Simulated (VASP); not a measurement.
# Si12O23 (a cell with a defect) in VASP: single point with PBE

Aim: the single point of Si12O23 (a cell with a defect) with PBE.

Program: VASP 6.6.1. These are calculated values, not measurements. Logs are shortened: lines on timing, memory, paths and dates and some standing lists are left out, and cuts for length are marked.

## (1) The cell of the first run

The cell holds a defect, 35 atoms: a = 7.453 Å, b = 7.453 Å, c = 10.037 Å, α = 70.32°, β = 70.32°, γ = 71.35°.

## (2) Single point, PBE

File INCAR:

```
SYSTEM = Si12O23
PREC = Accurate
ENCUT = 520
EDIFF = 1E-6
ISMEAR = -1
SIGMA = 0.01
LREAL = Auto
LASPH = .TRUE.
NELM = 120
ALGO = Normal
ISIF = 2
LWAVE = .FALSE.
LCHARG = .FALSE.
GGA = PE
NBANDS = 116
NELECT = 184.0
GGA_COMPAT = .FALSE.
```

File KPOINTS:

```
Automatic mesh
0
Gamma
  2 2 2
  0.5 0.5 0.5
```

File POSCAR:

```
Si12O23
1.0
   -2.5092378850      4.3461275050      5.5095130886
    5.0184757699      0.0000000000      5.5095130886
    5.0184757699      8.6922550101      0.0000000000
Si O
12 23
Direct
    0.4052284909      0.9151152965      0.0388578329
    0.9970908157      0.3955699810      0.2465654209
   -0.0055703196     -0.0017766255      0.2543541418
    0.5251766859      0.4998078544      0.0152896470
    0.0539819443      0.5904298336      0.4650278293
    0.5903796725      0.0603666546      0.1988408331
    0.3986730111      0.9292109155      0.5349058081
    0.9186579815      0.4335231928      0.7839713554
   -0.0007323153      0.0166151252      0.7495247437
    0.3520073054      0.4908518090      0.6245944371
    0.1567591730      0.5864094702      0.9145556885
    0.5837755341      0.0627281310      0.7065856876
    0.0216686967      0.4996161879      0.3481043819
    0.5704611758      0.9674908237      0.0814006845
    0.0414615037      0.8199913980      0.3930507709
    0.5313620344      0.2993774732      0.1447441708
    0.1861317858      0.0246097648      0.1189599885
    0.2668021242      0.4797920493      0.4997609232
    0.8180792937      0.9814603311      0.2053043468
    0.4250595094      0.6782606662      0.0940621703
    0.9258853357      0.1998462283      0.3157069268
    0.4427708282     -0.0076605647      0.3579006221
    1.0252538035      0.4900895763      0.0771911469
    0.1373902731      0.4873461095      0.7860481740
    0.5604327419      0.9780523399      0.5850117221
    0.0679988803      0.8163502746      0.8718945955
    0.5216843614      0.3038472948      0.6625584773
    0.1759566445      0.0439585427      0.6011202256
    0.7444678697      0.5205138587      0.9087792780
    0.3844888304      0.5093323948      0.9145597672
    0.8102271444      0.9998240327      0.7138510297
    0.4076889714      0.6922354315      0.5975870401
    0.9548822141      0.2001423005      0.8200311878
    0.4350437175     -0.0138936409      0.8628708378
    0.8910071004      0.5486306433      0.6209145502
```

Potentials or basis: VASP PAW PBE potentials, release 64 (Si, O).

Started as:

```console
$ cat potpaw_PBE.64/Si/POTCAR potpaw_PBE.64/O/POTCAR > POTCAR
$ mpirun -np 1 vasp_std > vasp.out
```

OUTCAR:

```text
SYSTEM = Si12O23
   PREC = Accurate
   ENCUT = 520
   EDIFF = 1E-6
   ISMEAR = -1
   LREAL = Auto
   LASPH = .TRUE.
   NELM = 120
   ISIF = 2
   GGA = PE
   NELECT = 184.0

 ion  position               nearest neighbor table
   1  0.405  0.915  0.039-  14 1.62  34 1.62  20 1.64  17 1.64   4 3.00   6 3.04  12 3.10   3 3.11

   2  0.997  0.396  0.247-  13 1.56  21 1.57  23 1.57   3 2.94  11 3.12
   3  0.994  0.998  0.254-  19 1.60  15 1.62  17 1.62  21 1.68   2 2.94   5 3.06   6 3.11   1 3.11

   4  0.525  0.500  0.015-  16 1.62  20 1.62  29 1.65  30 1.66   1 3.00  11 3.05   8 3.08   6 3.14

   5  0.054  0.590  0.465-  15 1.60  35 1.63  18 1.63  13 1.65  10 2.93   8 2.95   3 3.06
   6  0.590  0.060  0.199-  14 1.62  19 1.62  22 1.63  16 1.63   1 3.04   3 3.11   7 3.13   4 3.14

   7  0.399  0.929  0.535-  22 1.62  25 1.63  28 1.63  32 1.65   9 3.05  12 3.08   6 3.13
   8  0.919  0.434  0.784-  33 1.60  29 1.61  35 1.62  24 1.81   5 2.95   4 3.08   9 3.09
   9  0.999  0.017  0.750-  31 1.62  28 1.62  33 1.64  26 1.64   7 3.05   8 3.09  11 3.12
  10  0.352  0.491  0.625-  27 1.59  32 1.60  18 1.62  24 1.85   5 2.93  11 3.00  12 3.08
  11  0.157  0.586  0.915-  26 1.59  30 1.61  23 1.65  24 1.75  10 3.00   4 3.05   9 3.12   2 3.12

  12  0.584  0.063  0.707-  31 1.62  34 1.63  25 1.63  27 1.65   7 3.08  10 3.08   1 3.10
  13  0.022  0.500  0.348-   2 1.56   5 1.65
  14  0.570  0.967  0.081-   6 1.62   1 1.62
  15  0.041  0.820  0.393-   5 1.60   3 1.62
  16  0.531  0.299  0.145-   4 1.62   6 1.63
  17  0.186  0.025  0.119-   3 1.62   1 1.64
  18  0.267  0.480  0.500-  10 1.62   5 1.63
  19  0.818  0.981  0.205-   3 1.60   6 1.62
  20  0.425  0.678  0.094-   4 1.62   1 1.64
  21  0.926  0.200  0.316-   2 1.57   3 1.68
  22  0.443  0.992  0.358-   7 1.62   6 1.63
  23  0.025  0.490  0.077-   2 1.57  11 1.65
  24  0.137  0.487  0.786-  11 1.75   8 1.81  10 1.85
  25  0.560  0.978  0.585-  12 1.63   7 1.63
  26  0.068  0.816  0.872-  11 1.59   9 1.64
  27  0.522  0.304  0.663-  10 1.59  12 1.65
  28  0.176  0.044  0.601-   9 1.62   7 1.63
  29  0.744  0.521  0.909-   8 1.61   4 1.65
  30  0.384  0.509  0.915-  11 1.61   4 1.66
  31  0.810  1.000  0.714-   9 1.62  12 1.62
  32  0.408  0.692  0.598-  10 1.60   7 1.65
  33  0.955  0.200  0.820-   8 1.60   9 1.64
  34  0.435  0.986  0.863-   1 1.62  12 1.63
  35  0.891  0.549  0.621-   8 1.62   5 1.63

  LATTYP: Found a base centered monoclinic cell.
 ALAT       =    12.1080154008
 B/A-ratio  =     0.7178926292
 C/A-ratio  =     0.8289510054
 COS(beta)  =    -0.4144755027

  Lattice vectors:

 A1 = (   2.5092378850,  -4.3461275050,  -5.5095130886)
 A2 = (  -5.0184757699,   0.0000000000,  -5.5095130886)
 A3 = (   5.0184757699,   8.6922550101,   0.0000000000)

Analysis of symmetry for initial positions (statically):
=====================================================================
 Subroutine PRICEL returns:
 Original cell was already a primitive cell.

 Routine SETGRP: Setting up the symmetry group for a
 base centered monoclinic supercell.

 Subroutine GETGRP returns: Found  1 space group operations
 (whereof  1 operations were pure point group operations)
 out of a pool of  4 trial point group operations.

The static configuration has the point symmetry C_1 .

Analysis of symmetry for dynamics (positions and initial velocities):
=====================================================================
 Subroutine PRICEL returns:
 Original cell was already a primitive cell.

 Routine SETGRP: Setting up the symmetry group for a
 base centered monoclinic supercell.

 Subroutine GETGRP returns: Found  1 space group operations
 (whereof  1 operations were pure point group operations)
 out of a pool of  4 trial point group operations.

The dynamic configuration has the point symmetry C_1 .

 Subroutine INISYM returns: Found  1 space group operations
 (whereof  1 operations are pure point group operations),
 and found     1 'primitive' translations

----------------------------------------------------------------------------------------

                                     Primitive cell

  volume of cell :     480.6705

  direct lattice vectors                    reciprocal lattice vectors
    -2.509237885  4.346127505  5.509513089    -0.099631845  0.057522473  0.090752121
     5.018475770  0.000000000  5.509513089     0.099631845 -0.057522473  0.090752121
     5.018475770  8.692255010  0.000000000     0.049815922  0.086283709 -0.045376061

  length of vectors
     7.452505185  7.452505185 10.036951540     0.146530839  0.146530839  0.109478269

  position of ions in fractional coordinates (direct lattice)
     0.405228491  0.915115296  0.038857833
     0.997090816  0.395569981  0.246565421
     0.994429680  0.998223375  0.254354142
     0.525176686  0.499807854  0.015289647
     0.053981944  0.590429834  0.465027829
     0.590379672  0.060366655  0.198840833
[... 27 lines left out ...]
     0.435043718  0.986106359  0.862870838
     0.891007100  0.548630643  0.620914550

  ion indices of the primitive-cell ions
   primitive index   ion index
                 1           1
                 2           2
                 3           3
                 4           4
                 5           5
                 6           6
[... 27 lines left out ...]
                34          34
                35          35

----------------------------------------------------------------------------------------

 KPOINTS: Automatic mesh

Automatic generation of k-mesh.
 Grid dimensions read from file:
 generate k-points for:    2    2    2

 Generating k-lattice:

  Cartesian coordinates                     Fractional coordinates (reciprocal lattice)
    -0.049815922  0.028761236  0.045376061     0.500000000  0.000000000  0.000000000
     0.049815922 -0.028761236  0.045376061     0.000000000  0.500000000 -0.000000000
     0.024907961  0.043141854 -0.022688030    -0.000000000 -0.000000000  0.500000000

  Length of vectors
     0.073265420  0.073265420  0.054739135

  Shift w.r.t. Gamma in fractional coordinates (k-lattice)
     0.500000000  0.500000000  0.500000000

 Subroutine IBZKPT returns following result:
 ===========================================

 Found      4 irreducible k-points:

 Following reciprocal coordinates:
            Coordinates               Weight
  0.250000  0.250000  0.250000      2.000000
 -0.250000  0.250000  0.250000      2.000000
 -0.250000  0.250000 -0.250000      2.000000
 -0.250000 -0.250000  0.250000      2.000000
   k-points           NKPTS =      4   k-points in BZ     NKDIM =      4   number of bands    NBANDS=    116
   number of dos      NEDOS =    301   number of ions     NIONS =     35
   total plane-waves  NPLWV = 250880
   dimension x,y,z NGX =    56 NGY =   56 NGZ =   80
   dimension x,y,z NGXF=   112 NGYF=  112 NGZF=  160
   ions per type =              12  23
   NGX,Y,Z   is equivalent  to a cutoff of  12.49, 12.49, 13.25 a.u.
   NGXF,Y,Z  is equivalent  to a cutoff of  24.98, 24.98, 26.50 a.u.
 SYSTEM =  Si12O23
   PREC   = accura    normal or accurate (medium, high low for compatibility)
   ISTART =      0    job   : 0-new  1-cont  2-samecut
   ICHARG =      2    charge: 1-file 2-atom 10-const
   ISPIN  =      1    spin polarized calculation?
   LNONCOLLINEAR =      F non collinear calculations
   LSORBIT =      F    spin-orbit coupling
   LASPH  =      T    aspherical Exc in radial PAW
   ENCUT  =  520.0 eV  38.22 Ry    6.18 a.u.  13.86 13.86 18.66*2*pi/ulx,y,z
   NELM   =    120;   NELMIN=  2; NELMDL= -5     # of ELM steps
   EDIFF  = 0.1E-05   stopping-criterion for ELM
   LREAL  =      T    real-space projection
   EDIFFG = 0.1E-04   stopping-criterion for IOM
   NSW    =      0    number of steps for IOM
   IBRION =     -1    ionic relax: 0-MD 1-quasi-New 2-CG
   NFREE  =      0    steps in history (QN), initial steepest desc. (CG)
   ISIF   =      2    stress and relaxation
   ISYM   =      2    0-nonsym 1-usesym 2-fastsym
   POTIM  = 0.5000    time-step for ionic-motion
   TEBEG  =    0.0;   TEEND  =   0.0 temperature during run
   PSTRESS=    0.0 pullay stress
   NELECT =     184.0000    total number of electrons
   NUPDOWN=      -1.0000    fix difference up-down
   EMIN   =  10.00;   EMAX   =-10.00  energy-range for DOS
   EFERMI =   0.00;   METHOD = LEGACY
   ISMEAR =    -1;   SIGMA  =   0.01  broadening in eV -4-tet -1-fermi 0-gaus
   EFERMI_NEDOS =   21; number of points for ismear=-14 and -15
   IALGO  =     38    algorithm
   IMIX   =      4    mixing-type and parameters
     AMIX     =   0.40;   BMIX     =  1.00
     AMIX_MAG =   1.60;   BMIX_MAG =  1.00
  volume/ion in A,a.u.               =      13.73        92.68
  Fermi-wavevector in a.u.,A,eV,Ry     =   1.188680  2.246279 19.224488  1.412960
  Thomas-Fermi vector in A             =   2.324804
   LORBIT       =      0    0 simple, 1 ext, 2 COOP (PROOUT), +10 PAW based schemes
   GGA     = PE    functional components
   LHFCALC =     F    Hartree Fock is set to
   AEXX    =    0.0000 exact exchange contribution
   IVDW    =     0    specifies the selected vdW correction
   LEPSILON=     F    determine dielectric tensor
   LRPA    =     F    only Hartree local field effects (RPA)
 non-spin polarized calculation
  energy-cutoff  :      520.00
  volume of cell :      480.67
 maximum number of plane-waves:     12949
   NGX = 27   NGY = 27   NGZ = 37

 number of electron     184.0000010 magnetization

 Free energy of the ion-electron system (eV)
  ---------------------------------------------------
  ext. energy  EPLUGINS =         0.00000000
  ---------------------------------------------------
  free energy    TOTEN  =      -279.61797462 eV

  energy without entropy =     -279.61797462  energy(sigma->0) =     -279.61797462

 E-fermi :   0.8883     XC(G=0):  -8.6713

 val. band max:        0.6503141175   @ k =  -0.2500   0.2500  -0.2500
 cond. band min:       5.1052631116   @ k =   0.2500   0.2500   0.2500
 fundamental gap:      4.4549489941
 Fermi energy:         0.8883109571

 k-point     1 :       0.2500    0.2500    0.2500
  band No.  band energies     occupation
      1     -19.3456      2.00000
      2     -19.0056      2.00000
      3     -18.5808      2.00000
      4     -18.3418      2.00000
      5     -18.1600      2.00000
      6     -17.9875      2.00000
[... 417 lines left out ...]
    103       9.4283      0.00000
    104       9.5932      0.00000
 [bands above 104 left out]

------------------------ aborting loop because EDIFF is reached ----------------------------------------

  FORCE on cell =-STRESS in cart. coord.  units (eV):
  Direction    XX          YY          ZZ          XY          YZ          ZX
  --------------------------------------------------------------------------------------
  -------------------------------------------------------------------------------------
  Total      -13.9788296    -15.0191785    -15.3734208     -0.8905154     -1.2877043      2.6929371
  in kB      -46.5944175    -50.0621221    -51.2428873     -2.9682777     -4.2921927      8.9761331
  external PRESSURE =     -49.2998090 kB  Pullay stress =       0.0000000 kB

 VOLUME and BASIS-vectors are now :
 -----------------------------------------------------------------------------
  energy-cutoff  :      520.00
  volume of cell :      480.67
      direct lattice vectors                 reciprocal lattice vectors
    -2.509237885  4.346127505  5.509513089    -0.099631845  0.057522473  0.090752121
     5.018475770  0.000000000  5.509513089     0.099631845 -0.057522473  0.090752121
     5.018475770  8.692255010  0.000000000     0.049815922  0.086283709 -0.045376061

 POSITION                                       TOTAL-FORCE (eV/Angst)
 -----------------------------------------------------------------------------------
      3.77068      2.09894      7.27445         0.010242     -0.006854     -0.010610
      0.72060      6.47669      7.67288         0.029978      0.000529      0.019549
      3.79077      6.53283     10.97855         0.034044      0.020093      0.005152
      1.26721      2.41539      5.64717        -0.011654      0.012527      0.017439
      5.16134      4.27675      3.55040        -0.020635     -0.056020     -0.013908
     -0.18058      4.29424      3.58530        -0.011365      0.004207      0.007003
[... 27 lines left out ...]
      8.18742      9.39105      7.82984        -0.001145     -0.007353      0.006590
      3.63359      9.26958      7.93170        -0.003498     -0.010850     -0.008225
 -----------------------------------------------------------------------------------
    total drift:                                0.009300     -0.011526     -0.019832

  FREE ENERGIE OF THE ION-ELECTRON SYSTEM (eV)
  ---------------------------------------------------
  free  energy   TOTEN  =      -279.6179746212 eV

  energy  without entropy=     -279.6179746212  energy(sigma->0) =     -279.61797462
```

Run time: 12 min. Hardware: 1 thread of Intel Xeon 8259CL, shared host; peak memory 0.58 GiB.

Results:

```
Free energy   : -279.6180 eV
Largest force : 0.068 eV/Å
```

Forces in eV/Å, atoms in the order of the input:
```
Si   0.010 -0.007 -0.011
Si   0.030  0.001  0.020
Si   0.034  0.020  0.005
Si  -0.012  0.013  0.017
Si  -0.021 -0.056 -0.014
Si  -0.011  0.004  0.007
Si  -0.026 -0.007 -0.003
Si   0.023  0.033  0.013
Si   0.021  0.025 -0.017
Si   0.000  0.032  0.016
Si   0.009 -0.006 -0.047
Si  -0.026 -0.007  0.030
O    0.037  0.041  0.021
O    0.005 -0.002  0.005
O   -0.005 -0.002  0.008
O   -0.008 -0.002 -0.034
O   -0.012  0.002  0.005
O   -0.006 -0.003 -0.011
O    0.012 -0.016 -0.008
O    0.018 -0.007  0.009
O   -0.038 -0.003 -0.056
O   -0.004  0.010  0.003
O   -0.026 -0.028  0.038
O   -0.004 -0.024  0.003
O    0.002 -0.002 -0.002
O    0.008 -0.020  0.014
O   -0.026  0.026 -0.023
O    0.001 -0.003  0.002
O    0.024  0.007 -0.021
O   -0.016  0.022  0.018
O    0.002 -0.002  0.000
O    0.028 -0.015  0.017
O   -0.018 -0.004 -0.005
O   -0.001 -0.007  0.007
O   -0.003 -0.011 -0.008
```

Levels at points of the mesh, in eV from the Fermi level:
```csv
k point,band 89,band 90,band 91,band 92,band 93,band 94,band 95,band 96
"(0.25, 0.25, 0.25)",-0.59,-0.48,-0.31,-0.24,4.22,5.15,5.99,7.12
```

Caveat: the cell carries a net charge on a neutralising background, which shifts energy and pressure; the cell is charged against a uniform background, so pressure and absolute levels hang on convention.
